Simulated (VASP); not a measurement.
A run of VASP 6.6.1 is set up as follows.

INCAR

```
SYSTEM = InCo3N
  PREC = Accurate
  ENCUT = 520
  EDIFF = 1E-6
  ISMEAR = -1
  SIGMA = 0.05
  LREAL = .False.
  LASPH = .True.
  NELM = 100
  ALGO = Normal
  ISIF = 2
  LWAVE = .False.
  LCHARG = .False.
  GGA = PS
  LMAXMIX = 4
```

File KPOINTS:

```
Automatic mesh
0
Monkhorst
  5 5 5
  0 0 0
```

File POSCAR:

```
InCo3N
1.0
    3.8271013967      0.0000000000      0.0000000000
    0.0000000000      3.8271013967      0.0000000000
    0.0000000000      0.0000000000      3.8271013967
In Co N
1 3 1
Direct
    0.0000000000      0.0000000000      0.0000000000
    0.0000000000      0.5000000000      0.5000000000
    0.5000000000      0.0000000000      0.5000000000
    0.5000000000      0.5000000000      0.0000000000
    0.5000000000      0.5000000000      0.5000000000
```

Potentials or basis: VASP PAW PBE potentials, release 64 (In_d, Co, N).

Launch:

```sh
$ cat potpaw_PBE.64/In_d/POTCAR potpaw_PBE.64/Co/POTCAR potpaw_PBE.64/N/POTCAR > POTCAR
$ mpirun -np 1 vasp_std > vasp.out
```

(1) Estimate the pressure.

Results:

(1) -8.5 GPa.

Caveat: the PAW data sets were made with another functional, which shifts forces and pressure a little; the run has no spin polarisation.

Timing: the PBEsol single point behind this (5 atoms in its input) needed 10 s of wall time on one MPI rank of AMD EPYC 9R45 (Zen 5). The host was shared with other jobs, which can slow a run.
